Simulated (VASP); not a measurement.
A run of VASP 6.6.1 is set up as follows.

The input INCAR:

```
PREC = Accurate ; ENCUT = 520
EDIFF = 1E-6 ; ISMEAR = 0
SIGMA = 0.1 ; LREAL = False
LASPH = True ; NELM = 100
ALGO = Normal ; ISIF = 2
LWAVE = False ; LCHARG = True
GGA = PE ; IVDW = 12
LELF = True ; LVHAR = True
NBANDS = 38
```

KPOINTS

```
regular mesh
0
Gamma
  6 6 1
```

POSCAR

```
CsNb2O4
1.0
    3.2264590430      0.0000000000      0.0000000000
   -1.6132295215      2.7941954955      0.0000000000
    0.0000000000      0.0000000000     15.9435446053
Cs Nb O
1 2 4
Direct
    0.0000000000      0.0000000000      0.5000000000
    0.0000000000      0.0000000000      0.2521250000
    0.0000000000      0.0000000000      0.7478750000
    0.3333333333      0.6666666667      0.3428280000
    0.6666666667      0.3333333333      0.6571720000
    0.6666666667      0.3333333333      0.8348770000
    0.3333333333      0.6666666667      0.1651230000
```

Potentials or basis: VASP PAW PBE potentials, release 64 (Cs_sv, Nb_sv, O).

Launch:

```console
$ cat potpaw_PBE.64/Cs_sv/POTCAR potpaw_PBE.64/Nb_sv/POTCAR potpaw_PBE.64/O/POTCAR > POTCAR
$ mpirun -np 1 vasp_std > vasp.out
```

Question: Predict the pressure.

Answer: -20.6 GPa.

Question: Predict the dispersion energy per atom.

Answer: -0.203 eV.

Question: Estimate the band gap on the k mesh.

Answer: None (metal or under the smearing width).

Question: Predict the largest force.

Answer: 4.411 eV/Å.

Forces on the atoms (eV/Å):
```
Cs   0.000  0.000  0.000
Nb   0.000  0.000 -1.506
Nb   0.000  0.000  1.506
O    0.000  0.000 -2.103
O    0.000  0.000  2.103
O    0.000  0.000 -4.411
O    0.000  0.000  4.411
```

Caveat: the k mesh is coarse (spacing up to 0.39 Å⁻¹), so the values aren't converged; so large a pressure means that the cell lies far from this level's equilibrium, or that cutoff or potentials fall short; an odd number of electrons without spin polarisation forces a metal; a magnetic or distorted state may lie lower; pairwise dispersion overbinds metals, which lowers pressure and volume. Spin-orbit coupling is left out, which matters for the levels of Cs.

Time and hardware: the PBE+D3(BJ) single point behind this (7 atoms in its input) took 50 s (wall time) on one MPI rank of Intel Xeon Platinum 8259CL (Skylake/Cascade Lake). The host was shared with other jobs.
